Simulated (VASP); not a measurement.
# TiMo (Cmmm) in VASP: single point with PBEsol

Aim: the single point of TiMo with PBEsol.

Everything below comes from runs of VASP 6.6.1. Logs are shortened: lines on timing, memory, paths and dates and some standing lists are left out, and cuts for length are marked.

### 1 The cell of the first run

It takes space group Cmmm (No. 65, orthorhombic). Conventional cell: a = 3.187 Å, b = 4.721 Å, c = 4.251 Å, α = 90.00°, β = 90.00°, γ = 90.00°. Within 3.5 Å of Ti (site symmetry mmm) lie 8 Mo at 2.66 to 3.18 Å and 6 Ti at 2.85 to 3.19 Å. Mo (site symmetry mmm) has 8 Ti at 2.66 to 3.18 Å and 6 Mo at 2.85 to 3.19 Å within 3.5 Å.

### 2 Single point, PBEsol

File INCAR:

```
SYSTEM = TiMo
  ALGO = Normal
  EDIFF = 1E-6
  ENCUT = 500
  GGA = PS
  GGA_COMPAT = .FALSE.
  ISIF = 2
  ISMEAR = -1
  LASPH = .TRUE.
  LCHARG = .FALSE.
  LREAL = .FALSE.
  LWAVE = .FALSE.
  NBANDS = 118
  NELM = 120
  PREC = Accurate
  SIGMA = 0.1
```

File KPOINTS:

```
k-points
0
G
  2 2 2
  0 0 0
```

File POSCAR:

```
TiMo
1.0
    3.1871400000     -4.7208400000      0.0000000000
    3.1871400000      4.7208400000      0.0000000000
    0.0000000000      0.0000000000      8.5014400000
Ti Mo
8 8
Direct
    0.2500000000      0.2500000000      0.2500000000
    0.2500000000      0.2500000000      0.7500000000
    0.2500000000      0.7500000000      0.2500000000
    0.2500000000      0.7500000000      0.7500000000
    0.7500000000      0.2500000000      0.2500000000
    0.7500000000      0.2500000000      0.7500000000
    0.7500000000      0.7500000000      0.2500000000
    0.7500000000      0.7500000000      0.7500000000
    0.0000000000      0.0000000000      0.0000000000
    0.0000000000      0.0000000000      0.5000000000
    0.0000000000      0.5000000000      0.0000000000
    0.0000000000      0.5000000000      0.5000000000
    0.5000000000      0.0000000000      0.0000000000
    0.5000000000      0.0000000000      0.5000000000
    0.5000000000      0.5000000000      0.0000000000
    0.5000000000      0.5000000000      0.5000000000
```

Potentials or basis: VASP PAW PBE potentials, release 64 (Ti_sv, Mo_sv).

The run is started by

```sh
$ cat potpaw_PBE.64/Ti_sv/POTCAR potpaw_PBE.64/Mo_sv/POTCAR > POTCAR
$ mpirun -np 1 vasp_std > vasp.out
```

OUTCAR:

```text
SYSTEM = TiMo
   EDIFF = 1E-6
   ENCUT = 500
   GGA = PS
   ISIF = 2
   ISMEAR = -1
   LASPH = .TRUE.
   LREAL = .FALSE.
   NELM = 120
   PREC = Accurate

 ion  position               nearest neighbor table
   1  0.250  0.250  0.250-   9 2.66  10 2.66  15 2.66  16 2.66   3 2.85   5 2.85   3 2.85   5 2.85
                            11 3.18  12 3.18  13 3.18  14 3.18
   2  0.250  0.250  0.750-   9 2.66  10 2.66  15 2.66  16 2.66   4 2.85   6 2.85   4 2.85   6 2.85
                            11 3.18  12 3.18  13 3.18  14 3.18
   3  0.250  0.750  0.250-  11 2.66  12 2.66  13 2.66  14 2.66   1 2.85   7 2.85   1 2.85   7 2.85
                            15 3.18  16 3.18   9 3.18  10 3.18
   4  0.250  0.750  0.750-  11 2.66  12 2.66  13 2.66  14 2.66   2 2.85   8 2.85   2 2.85   8 2.85
                            15 3.18  16 3.18   9 3.18  10 3.18
   5  0.750  0.250  0.250-  11 2.66  12 2.66  13 2.66  14 2.66   1 2.85   7 2.85   7 2.85   1 2.85
                            15 3.18  16 3.18   9 3.18  10 3.18
   6  0.750  0.250  0.750-  11 2.66  12 2.66  13 2.66  14 2.66   2 2.85   8 2.85   8 2.85   2 2.85
                            15 3.18  16 3.18   9 3.18  10 3.18
   7  0.750  0.750  0.250-   9 2.66  10 2.66  15 2.66  16 2.66   3 2.85   5 2.85   5 2.85   3 2.85
                            11 3.18  12 3.18  13 3.18  14 3.18
   8  0.750  0.750  0.750-   9 2.66  10 2.66  15 2.66  16 2.66   4 2.85   6 2.85   6 2.85   4 2.85
                            11 3.18  12 3.18  13 3.18  14 3.18
   9  0.000  0.000  0.000-   1 2.66   2 2.66   7 2.66   8 2.66  11 2.85  13 2.85  11 2.85  13 2.85
                             5 3.18   6 3.18   3 3.18   4 3.18  15 3.19  15 3.19
  10  0.000  0.000  0.500-   1 2.66   2 2.66   7 2.66   8 2.66  12 2.85  14 2.85  12 2.85  14 2.85
                             5 3.18   6 3.18   3 3.18   4 3.18  16 3.19  16 3.19
  11  0.000  0.500  0.000-   3 2.66   4 2.66   5 2.66   6 2.66   9 2.85  15 2.85   9 2.85  15 2.85
                             1 3.18   2 3.18   7 3.18   8 3.18  13 3.19  13 3.19
  12  0.000  0.500  0.500-   3 2.66   4 2.66   5 2.66   6 2.66  10 2.85  16 2.85  10 2.85  16 2.85
                             1 3.18   2 3.18   7 3.18   8 3.18  14 3.19  14 3.19
  13  0.500  0.000  0.000-   3 2.66   4 2.66   5 2.66   6 2.66   9 2.85  15 2.85  15 2.85   9 2.85
                             1 3.18   2 3.18   7 3.18   8 3.18  11 3.19  11 3.19
  14  0.500  0.000  0.500-   3 2.66   4 2.66   5 2.66   6 2.66  10 2.85  16 2.85  16 2.85  10 2.85
                             1 3.18   2 3.18   7 3.18   8 3.18  12 3.19  12 3.19
  15  0.500  0.500  0.000-   1 2.66   2 2.66   7 2.66   8 2.66  11 2.85  13 2.85  13 2.85  11 2.85
                             5 3.18   6 3.18   3 3.18   4 3.18   9 3.19   9 3.19
  16  0.500  0.500  0.500-   1 2.66   2 2.66   7 2.66   8 2.66  12 2.85  14 2.85  14 2.85  12 2.85
                             5 3.18   6 3.18   3 3.18   4 3.18  10 3.19  10 3.19

  LATTYP: Found a base centered orthorhombic cell.
 ALAT       =     6.3742800000
 B/A-ratio  =     1.4812151333
 C/A-ratio  =     1.3337098464

  Lattice vectors:

 A1 = (   3.1871400000,  -4.7208400000,   0.0000000000)
 A2 = (   3.1871400000,   4.7208400000,   0.0000000000)
 A3 = (   0.0000000000,   0.0000000000,   8.5014400000)

Analysis of symmetry for initial positions (statically):
=====================================================================
 Subroutine PRICEL returns following result:

  LATTYP: Found a base centered orthorhombic cell.
 ALAT       =     3.1871400000
 B/A-ratio  =     1.4812151333
 C/A-ratio  =     1.3337098464

  Lattice vectors:

 A1 = (   1.5935700000,  -2.3604200000,   0.0000000000)
 A2 = (   1.5935700000,   2.3604200000,   0.0000000000)
 A3 = (   0.0000000000,   0.0000000000,   4.2507200000)

   8 primitive cells build up your supercell.

 Routine SETGRP: Setting up the symmetry group for a
 base centered orthorhombic supercell.

 Subroutine GETGRP returns: Found  8 space group operations
 (whereof  8 operations were pure point group operations)
 out of a pool of  8 trial point group operations.

The static configuration has the point symmetry D_2h.

Analysis of symmetry for dynamics (positions and initial velocities):
=====================================================================
 Subroutine PRICEL returns following result:

  LATTYP: Found a base centered orthorhombic cell.
 ALAT       =     3.1871400000
 B/A-ratio  =     1.4812151333
 C/A-ratio  =     1.3337098464

  Lattice vectors:

 A1 = (   1.5935700000,  -2.3604200000,   0.0000000000)
 A2 = (   1.5935700000,   2.3604200000,   0.0000000000)
 A3 = (   0.0000000000,   0.0000000000,   4.2507200000)

   8 primitive cells build up your supercell.

 Routine SETGRP: Setting up the symmetry group for a
 base centered orthorhombic supercell.

 Subroutine GETGRP returns: Found  8 space group operations
 (whereof  8 operations were pure point group operations)
 out of a pool of  8 trial point group operations.

The dynamic configuration has the point symmetry D_2h.

 Subroutine INISYM returns: Found  8 space group operations
 (whereof  8 operations are pure point group operations),
 and found     8 'primitive' translations

----------------------------------------------------------------------------------------

                                     Primitive cell

  volume of cell :      31.9781

  direct lattice vectors                    reciprocal lattice vectors
     1.593570000 -2.360420000  0.000000000     0.313760927 -0.211826709  0.000000000
     1.593570000  2.360420000  0.000000000     0.313760927  0.211826709  0.000000000
     0.000000000  0.000000000  4.250720000     0.000000000  0.000000000  0.235254263

  length of vectors
     2.847990155  2.847990155  4.250720000     0.378571623  0.378571623  0.235254263

  position of ions in fractional coordinates (direct lattice)
     0.500000000  0.500000000  0.500000000
     0.000000000  0.000000000  0.000000000

  ion indices of the primitive-cell ions
   primitive index   ion index
                 1           1
                 2           9

----------------------------------------------------------------------------------------

 KPOINTS: k-points

Automatic generation of k-mesh.
 Grid dimensions read from file:
 generate k-points for:    2    2    2

 Generating k-lattice:

  Cartesian coordinates                     Fractional coordinates (reciprocal lattice)
     0.078440232 -0.052956677  0.000000000     0.500000000  0.000000000  0.000000000
     0.078440232  0.052956677  0.000000000     0.000000000  0.500000000  0.000000000
     0.000000000  0.000000000  0.058813566     0.000000000  0.000000000  0.500000000

  Length of vectors
     0.094642906  0.094642906  0.058813566

  Shift w.r.t. Gamma in fractional coordinates (k-lattice)
     0.000000000  0.000000000  0.000000000

 Subroutine IBZKPT returns following result:
 ===========================================

 Found      6 irreducible k-points:

 Following reciprocal coordinates:
            Coordinates               Weight
  0.000000  0.000000  0.000000      1.000000
  0.500000  0.000000  0.000000      2.000000
  0.500000  0.500000  0.000000      1.000000
  0.000000  0.000000  0.500000      1.000000
  0.500000  0.000000  0.500000      2.000000
  0.500000  0.500000  0.500000      1.000000
   k-points           NKPTS =      6   k-points in BZ     NKDIM =      6   number of bands    NBANDS=    118
   number of dos      NEDOS =    301   number of ions     NIONS =     16
   total plane-waves  NPLWV = 112896
   dimension x,y,z NGX =    42 NGY =   42 NGZ =   64
   dimension x,y,z NGXF=    84 NGYF=   84 NGZF=  128
   ions per type =               8   8
   NGX,Y,Z   is equivalent  to a cutoff of  12.26, 12.26, 12.52 a.u.
   NGXF,Y,Z  is equivalent  to a cutoff of  24.52, 24.52, 25.03 a.u.
 SYSTEM =  TiMo
   PREC   = accura    normal or accurate (medium, high low for compatibility)
   ISTART =      0    job   : 0-new  1-cont  2-samecut
   ICHARG =      2    charge: 1-file 2-atom 10-const
   ISPIN  =      1    spin polarized calculation?
   LNONCOLLINEAR =      F non collinear calculations
   LSORBIT =      F    spin-orbit coupling
   LASPH  =      T    aspherical Exc in radial PAW
   ENCUT  =  500.0 eV  36.75 Ry    6.06 a.u.  10.39 10.39 15.50*2*pi/ulx,y,z
   NELM   =    120;   NELMIN=  2; NELMDL= -5     # of ELM steps
   EDIFF  = 0.1E-05   stopping-criterion for ELM
   LREAL  =      F    real-space projection
   EDIFFG = 0.1E-04   stopping-criterion for IOM
   NSW    =      0    number of steps for IOM
   IBRION =     -1    ionic relax: 0-MD 1-quasi-New 2-CG
   NFREE  =      0    steps in history (QN), initial steepest desc. (CG)
   ISIF   =      2    stress and relaxation
   ISYM   =      2    0-nonsym 1-usesym 2-fastsym
   POTIM  = 0.5000    time-step for ionic-motion
   TEBEG  =    0.0;   TEEND  =   0.0 temperature during run
   PSTRESS=    0.0 pullay stress
   NELECT =     208.0000    total number of electrons
   NUPDOWN=      -1.0000    fix difference up-down
   EMIN   =  10.00;   EMAX   =-10.00  energy-range for DOS
   EFERMI =   0.00;   METHOD = LEGACY
   ISMEAR =    -1;   SIGMA  =   0.10  broadening in eV -4-tet -1-fermi 0-gaus
   EFERMI_NEDOS =   21; number of points for ismear=-14 and -15
   IALGO  =     38    algorithm
   IMIX   =      4    mixing-type and parameters
     AMIX     =   0.40;   BMIX     =  1.00
     AMIX_MAG =   1.60;   BMIX_MAG =  1.00
  volume/ion in A,a.u.               =      15.99       107.90
  Fermi-wavevector in a.u.,A,eV,Ry     =   1.527971  2.887446 31.765439  2.334694
  Thomas-Fermi vector in A             =   2.635793
   LORBIT       =      0    0 simple, 1 ext, 2 COOP (PROOUT), +10 PAW based schemes
   GGA     = PS    functional components
   LHFCALC =     F    Hartree Fock is set to
   AEXX    =    0.0000 exact exchange contribution
   IVDW    =     0    specifies the selected vdW correction
   LEPSILON=     F    determine dielectric tensor
   LRPA    =     F    only Hartree local field effects (RPA)
 non-spin polarized calculation
  energy-cutoff  :      500.00
  volume of cell :      255.82
 maximum number of plane-waves:      6549
 NGX is ok and might be reduce to    42
   NGX = 21   NGY = 21   NGZ = 31

 number of electron     207.9999995 magnetization

 Free energy of the ion-electron system (eV)
  ---------------------------------------------------
  ext. energy  EPLUGINS =         0.00000000
  ---------------------------------------------------
  free energy    TOTEN  =      -163.32128560 eV

  energy without entropy =     -162.86072842  energy(sigma->0) =     -163.09100701

 E-fermi :  10.2598     XC(G=0): -12.7148

 val. band max:       10.2498521464   @ k =   0.0000   0.0000   0.0000
 cond. band min:      10.2907605916   @ k =   0.0000   0.0000   0.5000
 fundamental gap:      0.0409084453
 Fermi energy:        10.2598114238

 k-point     1 :       0.0000    0.0000    0.0000
  band No.  band energies     occupation
      1     -50.1360      2.00000
      2     -50.1323      2.00000
      3     -50.0446      2.00000
      4     -50.0446      2.00000
      5     -50.0440      2.00000
      6     -50.0440      2.00000
[... 108 lines left out ...]
    115      12.0787      0.00000
    116      12.1445      0.00000

 k-point     2 :       0.5000    0.0000    0.0000
  band No.  band energies     occupation
      1     -50.0905      2.00000
      2     -50.0905      2.00000
      3     -50.0884      2.00000
      4     -50.0884      2.00000
      5     -50.0198      2.00000
      6     -50.0198      2.00000
[... 468 lines left out ...]
 k-point     6 :       0.5000    0.5000    0.5000
  band No.  band energies     occupation
      1     -50.0644      2.00000
      2     -50.0644      2.00000
      3     -50.0644      2.00000
      4     -50.0644      2.00000
      5     -50.0445      2.00000
      6     -50.0445      2.00000
[... 108 lines left out ...]
    115      11.8246      0.00000
    116      11.8640      0.00000
 [bands above 116 left out]

------------------------ aborting loop because EDIFF is reached ----------------------------------------

  FORCE on cell =-STRESS in cart. coord.  units (eV):
  Direction    XX          YY          ZZ          XY          YZ          ZX
  --------------------------------------------------------------------------------------
  -------------------------------------------------------------------------------------
  Total      -15.8295131     -9.4741377     -7.1609050      0.0000000      0.0000000      0.0000000
  in kB      -99.1368757    -59.3345103    -44.8472260      0.0000000      0.0000000      0.0000000
  external PRESSURE =     -67.7728707 kB  Pullay stress =       0.0000000 kB

 VOLUME and BASIS-vectors are now :
 -----------------------------------------------------------------------------
  energy-cutoff  :      500.00
  volume of cell :      255.82
      direct lattice vectors                 reciprocal lattice vectors
     3.187140000 -4.720840000  0.000000000     0.156880463 -0.105913354  0.000000000
     3.187140000  4.720840000  0.000000000     0.156880463  0.105913354  0.000000000
     0.000000000  0.000000000  8.501440000     0.000000000  0.000000000  0.117627131

 POSITION                                       TOTAL-FORCE (eV/Angst)
 -----------------------------------------------------------------------------------
      1.59357      0.00000      2.12536        -0.000000      0.000000      0.000000
      1.59357      0.00000      6.37608        -0.000000      0.000000     -0.000000
      3.18714      2.36042      2.12536         0.000000     -0.000000     -0.000000
      3.18714      2.36042      6.37608        -0.000000      0.000000     -0.000000
      3.18714     -2.36042      2.12536        -0.000000      0.000000     -0.000000
      3.18714     -2.36042      6.37608         0.000000     -0.000000     -0.000000
[... 8 lines left out ...]
      3.18714      0.00000      0.00000         0.000000     -0.000000     -0.000000
      3.18714      0.00000      4.25072         0.000000      0.000000      0.000000
 -----------------------------------------------------------------------------------
    total drift:                                0.000000      0.000000     -0.000000

  FREE ENERGIE OF THE ION-ELECTRON SYSTEM (eV)
  ---------------------------------------------------
  free  energy   TOTEN  =      -163.3212856028 eV

  energy  without entropy=     -162.8607284218  energy(sigma->0) =     -163.09100701
```

Wall time 9.8 min (1 thread of Intel Xeon Platinum 8375C at 2.90GHz (Ice Lake), shared host); peak memory 0.39 GiB.

Results:

| Item | Value |
| --- | --- |
| Free energy | -163.3213 eV |
| Pressure | -6.8 GPa |
| Band gap on the k mesh | zero (bands 104 and 105 overlap by 1.01 eV) |

Levels at points of the mesh, in eV from the Fermi level:
```csv
k point,band 100,band 101,band 102,band 103,band 104,band 105,band 106,band 107,band 108,band 109
"(0.00, 0.00, 0.00)",-0.06,-0.01,-0.01,0.29,0.75,0.89,1.00,1.01,1.06,1.18
"(0.50, 0.00, 0.00)",-0.84,-0.79,-0.79,-0.52,-0.52,-0.27,-0.27,-0.23,-0.23,0.16
"(0.50, 0.50, 0.00)",-0.93,-0.63,-0.63,-0.25,-0.25,0.13,0.13,0.19,0.19,0.35
"(0.00, 0.00, 0.50)",0.07,0.46,0.46,0.46,0.46,0.52,0.52,0.52,0.52,0.67
"(0.50, 0.00, 0.50)",-0.97,-0.75,-0.75,-0.75,-0.75,0.25,0.25,0.25,0.25,0.72
"(0.50, 0.50, 0.50)",-0.92,-0.75,-0.75,-0.75,-0.75,0.16,0.16,0.16,0.16,0.34
```

Caveat: the k points lie up to 0.59 Å⁻¹ apart, too coarse for converged energies and pressures of a metal; the PAW data sets were made with another functional, which shifts forces and pressure a little.
